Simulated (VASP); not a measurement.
# LaMgO3 (Pm-3m) in VASP: single point with r2SCAN

Aim: the single point of LaMgO3 with r2SCAN.

Everything below comes from runs of VASP 6.6.1. Logs are shortened: lines on timing, memory, paths and dates and some standing lists are left out, and cuts for length are marked.

## (1) Starting point

It takes space group Pm-3m (No. 221, cubic). The conventional cell has a = 3.946 Å, b = 3.946 Å, c = 3.946 Å, α = 90.00°, β = 90.00°, γ = 90.00°. La (site symmetry m-3m) has 12 O at 2.79 Å as nearest neighbours. Around Mg (site symmetry m-3m) lie 6 O at 1.97 Å. O (site symmetry 4/mmm) has 2 Mg at 1.97 Å as nearest neighbours.

The cell comes from a database or a generator and needn't be the stable form of this composition.

## (2) Single point, r2SCAN

POSCAR

```
LaMgO3
1.0
    3.9457890000      0.0000000000      0.0000000000
    0.0000000000      3.9457890000      0.0000000000
    0.0000000000      0.0000000000      3.9457890000
La Mg O
1 1 3
Direct
    0.0000000000      0.0000000000      0.0000000000
    0.5000000000      0.5000000000      0.5000000000
    0.5000000000      0.5000000000      0.0000000000
    0.5000000000      0.0000000000      0.5000000000
    0.0000000000      0.5000000000      0.5000000000
```

INCAR.step1

```
SYSTEM = LaMgO3
PREC = Accurate
ENCUT = 520
ISMEAR = -1
SIGMA = 0.05
LREAL = .False.
LASPH = .True.
NELM = 60
NBANDS = 24
GGA = PE
ALGO = Normal
EDIFF = 1E-4
LWAVE = .True.
LCHARG = .False.
```

INCAR.step2

```
SYSTEM = LaMgO3
PREC = Accurate
ENCUT = 520
EDIFF = 1E-6
ISMEAR = -1
SIGMA = 0.05
LREAL = .False.
LASPH = .True.
NELM = 60
ALGO = Normal
ISIF = 2
LWAVE = .False.
LCHARG = .False.
METAGGA = R2SCAN
LMIXTAU = .True.
NBANDS = 24
ISTART = 1
```

KPOINTS

```
Automatic mesh
0
Gamma
  7 7 7
  0.5 0.5 0.5
```

Potentials or basis: VASP PAW PBE potentials, release 64 (La, Mg, O).

The run is started by

```bash
> cat potpaw_PBE.64/La/POTCAR potpaw_PBE.64/Mg/POTCAR potpaw_PBE.64/O/POTCAR > POTCAR
> cp INCAR.step1 INCAR
> mpirun -np 1 vasp_std > vasp.out
> cp INCAR.step2 INCAR
> mpirun -np 1 vasp_std > vasp.out
```

OUTCAR:

```text
SYSTEM = LaMgO3
   PREC = Accurate
   ENCUT = 520
   EDIFF = 1E-6
   ISMEAR = -1
   LREAL = .False.
   LASPH = .True.
   NELM = 60
   ISIF = 2
   METAGGA = R2SCAN
   ISTART = 1

 ion  position               nearest neighbor table
   1  0.000  0.000  0.000-   3 2.79   4 2.79   5 2.79   4 2.79   5 2.79   3 2.79   5 2.79   5 2.79
                             3 2.79   4 2.79   4 2.79   3 2.79   2 3.42   2 3.42   2 3.42   2 3.42
   2  0.500  0.500  0.500-   3 1.97   4 1.97   5 1.97   3 1.97   4 1.97   5 1.97   1 3.42   1 3.42
                             1 3.42   1 3.42   1 3.42   1 3.42   1 3.42   1 3.42
   3  0.500  0.500  0.000-   2 1.97   2 1.97   1 2.79   1 2.79   1 2.79   1 2.79
   4  0.500  0.000  0.500-   2 1.97   2 1.97   1 2.79   1 2.79   1 2.79   1 2.79
   5  0.000  0.500  0.500-   2 1.97   2 1.97   1 2.79   1 2.79   1 2.79   1 2.79

  LATTYP: Found a simple cubic cell.
 ALAT       =     3.9457890000

  Lattice vectors:

 A1 = (   3.9457890000,   0.0000000000,   0.0000000000)
 A2 = (   0.0000000000,   3.9457890000,   0.0000000000)
 A3 = (   0.0000000000,   0.0000000000,   3.9457890000)

Analysis of symmetry for initial positions (statically):
=====================================================================
 Subroutine PRICEL returns:
 Original cell was already a primitive cell.

 Routine SETGRP: Setting up the symmetry group for a
 simple cubic supercell.

 Subroutine GETGRP returns: Found 48 space group operations
 (whereof 48 operations were pure point group operations)
 out of a pool of 48 trial point group operations.

The static configuration has the point symmetry O_h .

Analysis of symmetry for dynamics (positions and initial velocities):
=====================================================================
 Subroutine PRICEL returns:
 Original cell was already a primitive cell.

 Routine SETGRP: Setting up the symmetry group for a
 simple cubic supercell.

 Subroutine GETGRP returns: Found 48 space group operations
 (whereof 48 operations were pure point group operations)
 out of a pool of 48 trial point group operations.

The dynamic configuration has the point symmetry O_h .

 Subroutine INISYM returns: Found 48 space group operations
 (whereof 48 operations are pure point group operations),
 and found     1 'primitive' translations

----------------------------------------------------------------------------------------

                                     Primitive cell

  volume of cell :      61.4330

  direct lattice vectors                    reciprocal lattice vectors
     3.945789000  0.000000000  0.000000000     0.253434738  0.000000000  0.000000000
     0.000000000  3.945789000  0.000000000     0.000000000  0.253434738  0.000000000
     0.000000000  0.000000000  3.945789000     0.000000000  0.000000000  0.253434738

  length of vectors
     3.945789000  3.945789000  3.945789000     0.253434738  0.253434738  0.253434738

  position of ions in fractional coordinates (direct lattice)
     0.000000000  0.000000000  0.000000000
     0.500000000  0.500000000  0.500000000
     0.500000000  0.500000000  0.000000000
     0.500000000  0.000000000  0.500000000
     0.000000000  0.500000000  0.500000000

  ion indices of the primitive-cell ions
   primitive index   ion index
                 1           1
                 2           2
                 3           3
                 4           4
                 5           5

----------------------------------------------------------------------------------------

 KPOINTS: Automatic mesh

Automatic generation of k-mesh.
 Grid dimensions read from file:
 generate k-points for:    7    7    7

 Generating k-lattice:

  Cartesian coordinates                     Fractional coordinates (reciprocal lattice)
     0.036204963  0.000000000  0.000000000     0.142857143  0.000000000  0.000000000
     0.000000000  0.036204963  0.000000000     0.000000000  0.142857143  0.000000000
     0.000000000  0.000000000  0.036204963     0.000000000  0.000000000  0.142857143

  Length of vectors
     0.036204963  0.036204963  0.036204963

  Shift w.r.t. Gamma in fractional coordinates (k-lattice)
     0.500000000  0.500000000  0.500000000

 Subroutine IBZKPT returns following result:
 ===========================================

 Found     20 irreducible k-points:

 Following reciprocal coordinates:
            Coordinates               Weight
  0.071429  0.071429  0.071429      8.000000
  0.214286  0.071429  0.071429     24.000000
  0.357143  0.071429  0.071429     24.000000
  0.500000  0.071429  0.071429     12.000000
  0.214286  0.214286  0.071429     24.000000
  0.357143  0.214286  0.071429     48.000000
[... 12 lines left out ...]
  0.500000  0.500000  0.357143      6.000000
  0.500000  0.500000  0.500000      1.000000
   k-points           NKPTS =     20   k-points in BZ     NKDIM =     20   number of bands    NBANDS=     24
   number of dos      NEDOS =    301   number of ions     NIONS =      5
   total plane-waves  NPLWV =  27000
   dimension x,y,z NGX =    30 NGY =   30 NGZ =   30
   dimension x,y,z NGXF=    60 NGYF=   60 NGZF=   60
   ions per type =               1   1   3
   NGX,Y,Z   is equivalent  to a cutoff of  12.64, 12.64, 12.64 a.u.
   NGXF,Y,Z  is equivalent  to a cutoff of  25.28, 25.28, 25.28 a.u.
 SYSTEM =  LaMgO3
   PREC   = accura    normal or accurate (medium, high low for compatibility)
   ISTART =      1    job   : 0-new  1-cont  2-samecut
   ICHARG =      0    charge: 1-file 2-atom 10-const
   ISPIN  =      1    spin polarized calculation?
   LNONCOLLINEAR =      F non collinear calculations
   LSORBIT =      F    spin-orbit coupling
   LASPH  =      T    aspherical Exc in radial PAW
   ENCUT  =  520.0 eV  38.22 Ry    6.18 a.u.   7.34  7.34  7.34*2*pi/ulx,y,z
   NELM   =     60;   NELMIN=  2; NELMDL=  0     # of ELM steps
   EDIFF  = 0.1E-05   stopping-criterion for ELM
   LREAL  =      F    real-space projection
   EDIFFG = 0.1E-04   stopping-criterion for IOM
   NSW    =      0    number of steps for IOM
   IBRION =     -1    ionic relax: 0-MD 1-quasi-New 2-CG
   NFREE  =      0    steps in history (QN), initial steepest desc. (CG)
   ISIF   =      2    stress and relaxation
   ISYM   =      2    0-nonsym 1-usesym 2-fastsym
   POTIM  = 0.5000    time-step for ionic-motion
   TEBEG  =    0.0;   TEEND  =   0.0 temperature during run
   PSTRESS=    0.0 pullay stress
   NELECT =      31.0000    total number of electrons
   NUPDOWN=      -1.0000    fix difference up-down
   EMIN   =  10.00;   EMAX   =-10.00  energy-range for DOS
   EFERMI =   0.00;   METHOD = LEGACY
   ISMEAR =    -1;   SIGMA  =   0.05  broadening in eV -4-tet -1-fermi 0-gaus
   EFERMI_NEDOS =   21; number of points for ismear=-14 and -15
   IALGO  =     38    algorithm
   IMIX   =      4    mixing-type and parameters
     AMIX     =   0.40;   BMIX     =  1.00
     AMIX_MAG =   1.60;   BMIX_MAG =  1.00
  volume/ion in A,a.u.               =      12.29        82.91
  Fermi-wavevector in a.u.,A,eV,Ry     =   1.303351  2.462977 23.112557  1.698725
  Thomas-Fermi vector in A             =   2.434359
   LORBIT       =      0    0 simple, 1 ext, 2 COOP (PROOUT), +10 PAW based schemes
   METAGGA = R2SCAN    functional components
   LHFCALC =     F    Hartree Fock is set to
   AEXX    =    0.0000 exact exchange contribution
   IVDW    =     0    specifies the selected vdW correction
   LEPSILON=     F    determine dielectric tensor
   LRPA    =     F    only Hartree local field effects (RPA)
 non-spin polarized calculation
  energy-cutoff  :      520.00
  volume of cell :       61.43
 maximum number of plane-waves:      1674
 NGX is ok and might be reduce to    30
   NGX = 15   NGY = 15   NGZ = 15

 number of electron      30.9999992 magnetization

 Free energy of the ion-electron system (eV)
  ---------------------------------------------------
  ext. energy  EPLUGINS =         0.00000000
  ---------------------------------------------------
  free energy    TOTEN  =       -65.83279552 eV

  energy without entropy =      -65.77910571  energy(sigma->0) =      -65.80595061

 E-fermi :   5.0412     XC(G=0): -11.6309

 val. band max:        5.0312591555   @ k =   0.5000   0.3571   0.0714
 cond. band min:       5.0413666069   @ k =   0.2143   0.2143   0.2143
 fundamental gap:      0.0101074514
 Fermi energy:         5.0412286600

 k-point     1 :       0.0714    0.0714    0.0714
  band No.  band energies     occupation
      1     -26.7239      2.00000
      2     -12.8599      2.00000
      3     -11.5023      2.00000
      4     -11.5023      2.00000
      5      -9.7327      2.00000
      6      -9.7327      2.00000
[... 16 lines left out ...]
     23      10.0789      0.00000
     24      10.0915      0.00000

 k-point     2 :       0.2143    0.0714    0.0714
  band No.  band energies     occupation
      1     -26.7074      2.00000
      2     -12.9389      2.00000
      3     -11.7349      2.00000
      4     -11.4734      2.00000
      5      -9.7242      2.00000
      6      -9.6778      2.00000
[... 16 lines left out ...]
     23      10.0157      0.00000
     24      10.3778      0.00000

 k-point     3 :       0.3571    0.0714    0.0714
  band No.  band energies     occupation
      1     -26.6866      2.00000
      2     -13.0782      2.00000
      3     -11.8875      2.00000
      4     -11.4366      2.00000
      5      -9.7140      2.00000
      6      -9.6345      2.00000
[... 16 lines left out ...]
     23       9.9756      0.00000
     24      11.0681      0.00000

 k-point     4 :       0.5000    0.0714    0.0714
  band No.  band energies     occupation
      1     -26.6772      2.00000
      2     -13.1514      2.00000
      3     -11.9244      2.00000
      4     -11.4198      2.00000
      5      -9.7096      2.00000
      6      -9.6152      2.00000
[... 16 lines left out ...]
     23       9.9625      0.00000
     24      11.4055      0.00000

 k-point     5 :       0.2143    0.2143    0.0714
  band No.  band energies     occupation
      1     -26.6916      2.00000
      2     -12.9239      2.00000
      3     -11.8854      2.00000
      4     -11.5484      2.00000
      5      -9.7027      2.00000
      6      -9.5437      2.00000
[... 16 lines left out ...]
     23       9.9942      0.00000
     24      10.6409      0.00000

 k-point     6 :       0.3571    0.2143    0.0714
  band No.  band energies     occupation
      1     -26.6717      2.00000
      2     -12.9448      2.00000
      3     -12.0593      2.00000
      4     -11.5398      2.00000
      5      -9.7042      2.00000
      6      -9.5005      2.00000
[... 16 lines left out ...]
     23       9.9374      0.00000
     24      11.2207      0.00000
[... 271 lines left out ...]
 k-point    17 :       0.3571    0.3571    0.3571
  band No.  band energies     occupation
      1     -26.6228      2.00000
      2     -12.4209      2.00000
      3     -11.9118      2.00000
      4     -11.9118      2.00000
      5      -9.9275      2.00000
      6      -9.9275      2.00000
[... 16 lines left out ...]
     23      10.0344      0.00000
     24      11.6858      0.00000

 k-point    18 :       0.5000    0.3571    0.3571
  band No.  band energies     occupation
      1     -26.6153      2.00000
      2     -12.2383      2.00000
      3     -12.0798      2.00000
      4     -11.7963      2.00000
      5     -10.0828      2.00000
      6      -9.8407      2.00000
[... 16 lines left out ...]
     23      10.0026      0.00000
     24      11.4942      0.00000

 k-point    19 :       0.5000    0.5000    0.3571
  band No.  band energies     occupation
      1     -26.6079      2.00000
      2     -12.0160      2.00000
      3     -12.0160      2.00000
      4     -11.9053      2.00000
      5     -10.0694      2.00000
      6      -9.9845      2.00000
[... 16 lines left out ...]
     23       9.9695      0.00000
     24      11.1300      0.00000

 k-point    20 :       0.5000    0.5000    0.5000
  band No.  band energies     occupation
      1     -26.6008      2.00000
      2     -11.8823      2.00000
      3     -11.8823      2.00000
      4     -11.8823      2.00000
      5     -10.1701      2.00000
      6     -10.1701      2.00000
[... 16 lines left out ...]
     23      10.0249      0.00000
     24      10.9525      0.00000

------------------------ aborting loop because EDIFF is reached ----------------------------------------

  FORCE on cell =-STRESS in cart. coord.  units (eV):
  Direction    XX          YY          ZZ          XY          YZ          ZX
  --------------------------------------------------------------------------------------
  -------------------------------------------------------------------------------------
  Total       -1.6510328     -1.6510328     -1.6510328      0.0000000      0.0000000      0.0000000
  in kB      -43.0590770    -43.0590770    -43.0590770      0.0000000      0.0000000      0.0000000
  external PRESSURE =     -43.0590770 kB  Pullay stress =       0.0000000 kB

 VOLUME and BASIS-vectors are now :
 -----------------------------------------------------------------------------
  energy-cutoff  :      520.00
  volume of cell :       61.43
      direct lattice vectors                 reciprocal lattice vectors
     3.945789000  0.000000000  0.000000000     0.253434738  0.000000000  0.000000000
     0.000000000  3.945789000  0.000000000     0.000000000  0.253434738  0.000000000
     0.000000000  0.000000000  3.945789000     0.000000000  0.000000000  0.253434738

 POSITION                                       TOTAL-FORCE (eV/Angst)
 -----------------------------------------------------------------------------------
      0.00000      0.00000      0.00000         0.000000      0.000000      0.000000
      1.97289      1.97289      1.97289         0.000000      0.000000      0.000000
      1.97289      1.97289      0.00000         0.000000      0.000000      0.000000
      1.97289      0.00000      1.97289         0.000000      0.000000      0.000000
      0.00000      1.97289      1.97289         0.000000      0.000000      0.000000
 -----------------------------------------------------------------------------------
    total drift:                               -0.000000      0.000000     -0.000000

  FREE ENERGIE OF THE ION-ELECTRON SYSTEM (eV)
  ---------------------------------------------------
  free  energy   TOTEN  =       -65.8327955189 eV

  energy  without entropy=      -65.7791057059  energy(sigma->0) =      -65.80595061
```

It took 82 s on 1 thread of Intel Xeon Platinum 8488C (Sapphire Rapids), shared host; peak memory 0.2 GiB.

Results:

```yaml
Free_energy: -65.8328 eV
Pressure: -4.3 GPa
Band_gap_on_the_k_mesh: none (metal or under the smearing width)
```

Levels at points of the mesh, in eV from the Fermi level:
| k point | band 11 | band 12 | band 13 | band 14 | band 15 | band 16 | band 17 | band 18 | band 19 | band 20 |
| --- | --- | --- | --- | --- | --- | --- | --- | --- | --- | --- |
| (0.50, 0.50, 0.50) | -2.11 | -0.48 | -0.48 | 0.19 | 0.19 | 0.19 | 4.59 | 4.59 | 4.59 | 4.81 |

Caveat: the PAW data sets were made with another functional, which shifts forces and pressure a little; an odd number of electrons without spin polarisation forces a metal; a magnetic or distorted state may lie lower.
